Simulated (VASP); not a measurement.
# GaAs (P1) in VASP: a series of runs

GaAs is run at these levels: PBEsol; tasks: single point.

Program: VASP 6.6.1. These are calculated values, not measurements. Logs are shortened: lines on timing, memory, paths and dates and some standing lists are left out, and cuts for length are marked.

## Step 1: The cell of the first run

The typed cell holds 16 atoms: a = 8.048 Å, b = 8.048 Å, c = 8.048 Å, α = 60.00°, β = 60.00°, γ = 60.00°.

## Step 2: Single point, PBEsol

File INCAR:

```
PREC     = Accurate       # precision mode
ENCUT    = 400            # plane-wave cutoff, eV
EDIFF    = 1E-6           # SCF threshold, eV
ISMEAR   = -1             # smearing method
SIGMA    = 0.0689         # smearing width, eV
LREAL    = Auto         
LASPH    = T              # aspherical terms in the spheres
NELM     = 120            # most SCF steps
ALGO     = Normal         # electronic algorithm
ISIF     = 2              # what is computed and relaxed
LWAVE    = F              # write WAVECAR
LCHARG   = T              # write CHGCAR
GGA      = PS             # functional
LELF     = T              # ELF
LVHAR    = T            
NBANDS   = 86             # bands
GGA_COMPAT= F            
ISYM     = -1
```

File KPOINTS:

```
explicit points
4
Reciprocal
  0.25000000   0.25000000   0.25000000 2
  0.25000000   0.25000000   0.75000000 2
  0.25000000   0.75000000   0.25000000 2
  0.25000000   0.75000000   0.75000000 2
```

File POSCAR:

```
GaAs
1.0
    0.0000000000      5.6911428130     -5.6911428130
    5.6911428130      5.6911428130      0.0000000000
    5.6911428130      0.0000000000     -5.6911428130
Ga As
8 8
Direct
    0.5121378246      0.0000577213      0.5031489446
    0.4936401339      0.4867058500      0.5154638702
   -0.0058614765      0.0194037478      0.4859915822
   -0.0018857373      0.5188223345      0.4938336802
    0.4911048786     -0.0102432854      0.0151851751
    0.4908110887      0.5121236799      0.0097895979
    0.0192634421      0.0068829761     -0.0202518200
   -0.0034003715      0.4954802739     -0.0079672926
    0.1153386976      0.1260975209      0.1322832733
    0.1263409694      0.6328355514      0.1106817243
    0.6347757592      0.1327159632      0.1220753938
    0.6243230256      0.6235982151      0.1189696907
    0.1347797842      0.1140089120      0.6278535116
    0.1246706546      0.6167570584      0.6331325040
    0.6184119105      0.1294262900      0.6269156507
    0.6174092121      0.6252164314      0.6239743258
```

Potentials or basis: VASP PAW PBE potentials, release 64 (Ga_d, As).

The run is started by

```
cat potpaw_PBE.64/Ga_d/POTCAR potpaw_PBE.64/As/POTCAR > POTCAR
mpirun -np 1 vasp_std > vasp.out
```

OUTCAR:

```text
PREC = Accurate
   ENCUT = 400
   EDIFF = 1E-6
   ISMEAR = -1
   LREAL = Auto
   LASPH = T
   NELM = 120
   ISIF = 2
   GGA = PS
   ISYM = -1

 ion  position               nearest neighbor table
   1  0.512  0.000  0.503-  15 2.36  16 2.47  13 2.48  11 2.50
   2  0.494  0.487  0.515-  15 2.35  14 2.43  16 2.44  12 2.61
   3  0.994  0.019  0.486-   9 2.33  15 2.47  13 2.49  14 2.65
   4  0.998  0.519  0.494-  14 2.40  16 2.51  10 2.52  13 2.66
   5  0.491  0.990  0.015-  12 2.41   9 2.47  15 2.55  11 2.59
   6  0.491  0.512  0.010-  12 2.33  10 2.40  11 2.50  16 2.54
[... 8 lines left out ...]
  15  0.618  0.129  0.627-   2 2.35   1 2.36   3 2.47   5 2.55
  16  0.617  0.625  0.624-   2 2.44   1 2.47   4 2.51   6 2.54

IMPORTANT INFORMATION: All symmetrisations will be switched off!
NOSYMM: (Re-)initialisation of all symmetry stuff for point group C_1.

----------------------------------------------------------------------------------------

                                     Primitive cell

  volume of cell :     368.6621

  direct lattice vectors                    reciprocal lattice vectors
     0.000000000  5.691142813 -5.691142813    -0.087855817  0.087855817 -0.087855817
     5.691142813  5.691142813  0.000000000     0.087855817  0.087855817  0.087855817
     5.691142813  0.000000000 -5.691142813     0.087855817 -0.087855817 -0.087855817

  length of vectors
     8.048491352  8.048491352  8.048491352     0.152170738  0.152170738  0.152170738

  position of ions in fractional coordinates (direct lattice)
     0.512137825  0.000057721  0.503148945
     0.493640134  0.486705850  0.515463870
     0.994138523  0.019403748  0.485991582
     0.998114263  0.518822335  0.493833680
     0.491104879  0.989756715  0.015185175
     0.490811089  0.512123680  0.009789598
[... 8 lines left out ...]
     0.618411911  0.129426290  0.626915651
     0.617409212  0.625216431  0.623974326

  ion indices of the primitive-cell ions
   primitive index   ion index
                 1           1
                 2           2
                 3           3
                 4           4
                 5           5
                 6           6
[... 8 lines left out ...]
                15          15
                16          16

----------------------------------------------------------------------------------------

[... 31 lines left out ...]
   LREAL  =      T    real-space projection
   EDIFFG = 0.1E-04   stopping-criterion for IOM
   NSW    =      0    number of steps for IOM
   IBRION =     -1    ionic relax: 0-MD 1-quasi-New 2-CG
   NFREE  =      0    steps in history (QN), initial steepest desc. (CG)
   ISIF   =      2    stress and relaxation
   ISYM   =     -1    0-nonsym 1-usesym 2-fastsym
   POTIM  = 0.5000    time-step for ionic-motion
   TEBEG  =    0.0;   TEEND  =   0.0 temperature during run
   PSTRESS=    0.0 pullay stress
   NELECT =     144.0000    total number of electrons
   NUPDOWN=      -1.0000    fix difference up-down
   EMIN   =  10.00;   EMAX   =-10.00  energy-range for DOS
   EFERMI =   0.00;   METHOD = LEGACY
   ISMEAR =    -1;   SIGMA  =   0.07  broadening in eV -4-tet -1-fermi 0-gaus
   EFERMI_NEDOS =   21; number of points for ismear=-14 and -15
   IALGO  =     38    algorithm
   IMIX   =      4    mixing-type and parameters
     AMIX     =   0.40;   BMIX     =  1.00
     AMIX_MAG =   1.60;   BMIX_MAG =  1.00
  volume/ion in A,a.u.               =      23.04       155.49
  Fermi-wavevector in a.u.,A,eV,Ry     =   1.196702  2.261440 19.484859  1.432097
  Thomas-Fermi vector in A             =   2.332636
   LORBIT       =      0    0 simple, 1 ext, 2 COOP (PROOUT), +10 PAW based schemes
   GGA     = PS    functional components
   LHFCALC =     F    Hartree Fock is set to
   AEXX    =    0.0000 exact exchange contribution
   IVDW    =     0    specifies the selected vdW correction
   LEPSILON=     F    determine dielectric tensor
   LRPA    =     F    only Hartree local field effects (RPA)
 non-spin polarized calculation
  energy-cutoff  :      400.00
  volume of cell :      368.66
 maximum number of plane-waves:      6712
 NGX is ok and might be reduce to    54
   NGX = 27   NGY = 27   NGZ = 27

 number of electron     144.0000007 magnetization

 Free energy of the ion-electron system (eV)
  ---------------------------------------------------
  ext. energy  EPLUGINS =         0.00000000
  ---------------------------------------------------
  free energy    TOTEN  =       -71.83694286 eV

  energy without entropy =      -71.83653791  energy(sigma->0) =      -71.83674039

 E-fermi :   4.0637     XC(G=0):  -9.6832

 val. band max:        3.5496410453   @ k =   0.2500   0.2500   0.2500
 cond. band min:       4.5652532240   @ k =   0.2500   0.2500   0.2500
 fundamental gap:      1.0156121787
 Fermi energy:         4.0637293692

 k-point     1 :       0.2500    0.2500    0.2500
  band No.  band energies     occupation
      1     -11.3952      2.00000
      2     -11.3655      2.00000
      3     -11.3367      2.00000
      4     -11.3194      2.00000
      5     -11.2923      2.00000
      6     -11.2784      2.00000
[... 337 lines left out ...]
     83       7.5940      0.00000
     84       7.6788      0.00000
 [bands above 84 left out]

------------------------ aborting loop because EDIFF is reached ----------------------------------------

  FORCE on cell =-STRESS in cart. coord.  units (eV):
  Direction    XX          YY          ZZ          XY          YZ          ZX
  --------------------------------------------------------------------------------------
  -------------------------------------------------------------------------------------
  Total       -0.7614716     -1.2807565     -0.9717969     -1.7279212      1.7315301      0.2873130
  in kB       -3.3092979     -5.5660705     -4.2233556     -7.5094143      7.5250982      1.2486406
  external PRESSURE =      -4.3662413 kB  Pullay stress =       0.0000000 kB

 VOLUME and BASIS-vectors are now :
 -----------------------------------------------------------------------------
  energy-cutoff  :      400.00
  volume of cell :      368.66
      direct lattice vectors                 reciprocal lattice vectors
     0.000000000  5.691142813 -5.691142813    -0.087855817  0.087855817 -0.087855817
     5.691142813  5.691142813  0.000000000     0.087855817  0.087855817  0.087855817
     5.691142813  0.000000000 -5.691142813     0.087855817 -0.087855817 -0.087855817

 POSITION                                       TOTAL-FORCE (eV/Angst)
 -----------------------------------------------------------------------------------
      2.86382      2.91498     -5.77814        -0.716106     -0.407622      0.802163
      5.70349      5.57929     -5.74296         0.027432      0.911772      0.756876
      2.87628      5.76821     -8.42363         0.498082     -1.034112     -1.319645
      5.76317      8.63310     -8.49089        -0.783425     -0.804879      0.090197
      5.71927      8.42779     -2.88137         0.415139      1.055779     -0.071658
      2.97028      5.70785     -2.84899        -1.326251     -0.370653      0.447703
[... 8 lines left out ...]
      4.30445      4.25605     -7.08734         0.062227     -0.323542     -1.203680
      7.10932      7.07196     -7.06489         0.183773      0.330157     -0.580964
 -----------------------------------------------------------------------------------
    total drift:                                0.008201     -0.006384      0.000737

  FREE ENERGIE OF THE ION-ELECTRON SYSTEM (eV)
  ---------------------------------------------------
  free  energy   TOTEN  =       -71.8369428611 eV

  energy  without entropy=      -71.8365379135  energy(sigma->0) =      -71.83674039
```

OSZICAR:

```text
N       E                     dE             d eps       ncg     rms          rms(c)
DAV:   1     0.134070279822E+04    0.13407E+04   -0.53739E+04   756   0.203E+03
DAV:   2     0.206689921350E+03   -0.11340E+04   -0.10925E+04   720   0.587E+02
DAV:   3    -0.510358697483E+02   -0.25773E+03   -0.24202E+03   856   0.190E+02
DAV:   4    -0.722755409210E+02   -0.21240E+02   -0.20913E+02   804   0.547E+01
DAV:   5    -0.734468060230E+02   -0.11713E+01   -0.11595E+01   928   0.134E+01    0.840E+00
DAV:   6    -0.720685330052E+02    0.13783E+01   -0.25655E+00  1002   0.150E+01    0.468E+00
DAV:   7    -0.718411200239E+02    0.22741E+00   -0.13529E+00   824   0.603E+00    0.143E+00
DAV:   8    -0.718320087541E+02    0.91113E-02   -0.29538E-01   826   0.879E+00    0.384E-01
DAV:   9    -0.718353059269E+02   -0.32972E-02   -0.50552E-02   816   0.286E+00    0.139E-01
DAV:  10    -0.718362783653E+02   -0.97244E-03   -0.15865E-02   952   0.122E+00    0.824E-02
DAV:  11    -0.718367395615E+02   -0.46120E-03   -0.53382E-03   760   0.810E-01    0.501E-02
DAV:  12    -0.718369281084E+02   -0.18855E-03   -0.12703E-03   992   0.390E-01    0.203E-02
DAV:  13    -0.718369404624E+02   -0.12354E-04   -0.32250E-04   832   0.201E-01    0.116E-02
DAV:  14    -0.718369394282E+02    0.10342E-05   -0.73638E-05   912   0.924E-02    0.499E-03
DAV:  15    -0.718369420464E+02   -0.26182E-05   -0.28060E-05   816   0.448E-02    0.218E-03
DAV:  16    -0.718369428611E+02   -0.81469E-06   -0.70958E-06   600   0.217E-02
   1 F= -.71836943E+02 E0= -.71836740E+02  d E =-.404948E-03
```

It took 3.1 min on 1 thread of AMD EPYC 9R45 (Zen 5), shared host; peak memory 0.36 GiB.

Results:

| Item | Value |
| --- | --- |
| Free energy | -71.8369 eV |
| Pressure | -0.4 GPa |
| Largest force | 1.858 eV/Å |
| Band gap on the k mesh | 1.02 eV |

Forces on the atoms (eV/Å):
```
Ga  -0.716 -0.408  0.802
Ga   0.027  0.912  0.757
Ga   0.498 -1.034 -1.320
Ga  -0.783 -0.805  0.090
Ga   0.415  1.056 -0.072
Ga  -1.326 -0.371  0.448
Ga   0.698 -1.235 -0.115
Ga   0.707  0.114 -0.476
As  -0.776  0.716  0.220
As   0.408 -0.682 -0.030
As  -0.257 -0.433  0.201
As   0.875 -0.051 -0.983
As  -0.230  1.269  1.337
As   0.215  0.946  0.925
As   0.062 -0.324 -1.204
As   0.184  0.330 -0.581
```

Stress tensor (GPa, compression positive):
```
-0.33 -0.75  0.12
-0.75 -0.56  0.75
 0.12  0.75 -0.42
```

Caveat: the atoms stand as in a frame of molecular dynamics; the PAW data sets were made with another functional, which shifts forces and pressure a little; a shifted mesh leaves out Γ, where band edges can lie. A k mesh can miss the band edges.

## Step 3: Single point, PBEsol

File INCAR:

```
SYSTEM = GaAs
  PREC = Accurate
  ENCUT = 400
  EDIFF = 1E-6
  ISMEAR = -1
  SIGMA = 0.0689
  LREAL = Auto
  LASPH = .TRUE.
  NELM = 120
  ALGO = Normal
  ISIF = 2
  LWAVE = .FALSE.
  LCHARG = .FALSE.
  GGA = PS
  NBANDS = 86
  GGA_COMPAT = .FALSE.
  ISYM = -1
```

KPOINTS is that of step 2.

File POSCAR:

```
GaAs
1.0
    0.0000000000      5.6911428130     -5.6911428130
    5.6911428130      5.6911428130      0.0000000000
    5.6911428130      0.0000000000     -5.6911428130
Ga As
8 8
Direct
    0.5164395090     -0.0006109493      0.4782345285
    0.4898015375      0.5029101525      0.5054839765
   -0.0230012678      0.0344075885      0.4834244352
    0.0058806291      0.5153948155      0.4943234764
    0.4761880151     -0.0061446358      0.0281839703
    0.4791119446      0.5152628560      0.0091757494
    0.0246922287      0.0167472515     -0.0202349517
   -0.0199792913      0.4948178411     -0.0074157338
    0.1189053802      0.1307386802      0.1195207223
    0.1152157873      0.6350052386      0.1111155564
    0.6186415656      0.1415895764      0.1157972171
    0.6026625254      0.6262131556      0.1293410698
    0.1340469788      0.1268658201      0.6204828478
    0.1171849876      0.6319764972      0.6325735653
    0.6175765774      0.1029600766      0.6578519681
    0.6146850668      0.6272173476      0.6299296324
```

Potentials or basis: VASP PAW PBE potentials, release 64 (Ga_d, As).

The run is started by

```
cat potpaw_PBE.64/Ga_d/POTCAR potpaw_PBE.64/As/POTCAR > POTCAR
mpirun -np 1 vasp_std > vasp.out
```

Wall time 3.1 min (1 thread of AMD EPYC 9R45 (Zen 5), shared host); peak memory 0.35 GiB.

The run converged. Its results:

| Item | Value |
| --- | --- |
| Free energy | -71.5922 eV |
| Pressure | -0.5 GPa |
| Largest force | 2.341 eV/Å |
| Band gap on the k mesh | 0.84 eV |

Forces in eV/Å, atoms in the order of the input:
```
Ga   0.847 -0.423 -0.409
Ga  -0.280 -0.540 -0.663
Ga   0.259 -0.541 -1.601
Ga  -0.402 -0.702  0.376
Ga  -0.275  1.083 -0.657
Ga  -0.962 -0.427  0.704
Ga  -0.599 -2.054  0.950
Ga   0.983  0.652 -0.201
As   0.980  0.096 -0.291
As   0.577 -0.522  0.182
As  -0.714  0.422 -0.321
As   0.416  0.341 -1.064
As  -0.437  0.711  0.966
As   0.016  0.829  0.805
As  -0.015  0.570  1.573
As  -0.396  0.506 -0.350
```

Stress tensor (GPa, compression positive):
```
-0.40 -1.16 -0.05
-1.16 -0.66  0.53
-0.05  0.53 -0.50
```

Levels at points of the mesh, in eV from the valence-band top:
| k point | band 68 | band 69 | band 70 | band 71 | band 72 | band 73 | band 74 | band 75 | band 76 | band 77 |
| --- | --- | --- | --- | --- | --- | --- | --- | --- | --- | --- |
| (0.25, 0.25, 0.25) | -1.33 | -1.12 | -0.77 | -0.24 | 0.00 | 0.84 | 1.25 | 1.46 | 1.54 | 1.65 |

Caveat: the atoms stand as in a frame of molecular dynamics; the PAW data sets were made with another functional, which shifts forces and pressure a little; a shifted mesh leaves out Γ, where band edges can lie.

## Step 4: Single point, PBEsol

File INCAR:

```
SYSTEM = GaAs
ALGO = Normal
EDIFF = 1E-6
ENCUT = 400
GGA = PS
GGA_COMPAT = .False.
ISIF = 2
ISMEAR = -1
ISYM = -1
LASPH = .True.
LCHARG = .False.
LREAL = Auto
LWAVE = .False.
NBANDS = 86
NELM = 120
PREC = Accurate
SIGMA = 0.0689
```

KPOINTS is that of step 3.

File POSCAR:

```
GaAs
1.0
    0.0000000000      5.6911428130     -5.6911428130
    5.6911428130      5.6911428130      0.0000000000
    5.6911428130      0.0000000000     -5.6911428130
Ga As
8 8
Direct
    0.5131224248     -0.0011094433      0.4796688626
    0.4854973932      0.5132944465      0.5006196635
   -0.0338793115      0.0322325420      0.4950873827
    0.0105899644      0.5092889241      0.5012729594
    0.4715414088      0.0070573699      0.0353184776
    0.4755549261      0.5040130066      0.0209725891
    0.0241782722      0.0214248709     -0.0232912799
   -0.0331702272      0.5115017485      0.0083434033
    0.1312634430      0.1339172158      0.1163191685
    0.0901309310      0.6433170139      0.1179508268
    0.6120276919      0.1392251128      0.1158517756
    0.5778451900      0.6391095110      0.1412146078
    0.1318012963      0.1319225373      0.6167531048
    0.1176692489      0.6497780185      0.6184814923
    0.6071400971      0.1075866518      0.6724684524
    0.6153163987      0.6259587252      0.6366458581
```

The run is started by

```
cat potpaw_PBE.64/Ga_d/POTCAR potpaw_PBE.64/As/POTCAR > POTCAR
mpirun -np 1 vasp_std > vasp.out
```

Run time: 2.7 min. Hardware: 1 thread of AMD EPYC 9R45 (Zen 5), shared host; peak memory 0.36 GiB.

It converged, with:

```yaml
Free_energy: -71.2035 eV
Pressure: -0.4 GPa
Largest_force: 2.772 eV/Å
Band_gap_on_the_k_mesh: 0.86 eV
```

Forces in eV/Å, atoms in the order of the input:
```
Ga   0.981 -0.418 -0.732
Ga   0.212 -0.713 -1.387
Ga  -0.144  0.200 -0.997
Ga  -0.094 -0.586  0.862
Ga  -1.262  0.602 -0.815
Ga  -0.321 -0.357  1.577
Ga  -0.166 -1.587  0.504
Ga  -0.377  0.286  0.629
As   2.152 -1.199  1.271
As   0.515  0.620 -1.074
As  -0.121  1.180 -1.328
As  -0.567  0.863 -0.944
As  -0.497  0.415  0.657
As   0.679 -0.472 -0.055
As  -0.607  0.857  2.106
As  -0.382  0.310 -0.274
```

Stress tensor (GPa, compression positive):
```
-0.30 -0.68  0.12
-0.68 -0.54  0.02
 0.12  0.02 -0.49
```

Levels at points of the mesh, in eV from the valence-band top:
```
           k point  band 69  band 70  band 71  band 72  band 73  band 74  band 75  band 76
(0.25, 0.25, 0.25)    -1.02    -0.85    -0.16     0.00     0.86     1.16     1.45     1.58
```

Caveat: the atoms stand as in a frame of molecular dynamics; the PAW data sets were made with another functional, which shifts forces and pressure a little; a shifted mesh leaves out Γ, where band edges can lie. A k mesh can miss the band edges.

## Step 5: Summary

| cell | gap on the mesh (eV) | pressure (GPa) | largest force (eV/Å) |
| --- | --- | --- | --- |
| as given, atomic positions A | 1.02 | -0.4 | 1.86 |
| as given, atomic positions B | 0.84 | -0.5 | 2.34 |
| as given, atomic positions C | 0.86 | -0.4 | 2.77 |

Alike in all rows: task single point; level PBEsol; potentials or basis VASP PAW PBE potentials, release 64 (Ga_d, As); no spin polarisation; k mesh 2 × 2 × 2, shifted; cutoff (eV) 400; smearing fermi-dirac 0.0689 eV.

Caveats: the atoms stand as in a frame of molecular dynamics; the PAW data sets were made with another functional, which shifts forces and pressure a little; a shifted mesh leaves out Γ, where band edges can lie.

Absolute energies hang on the potentials; compare differences alone.
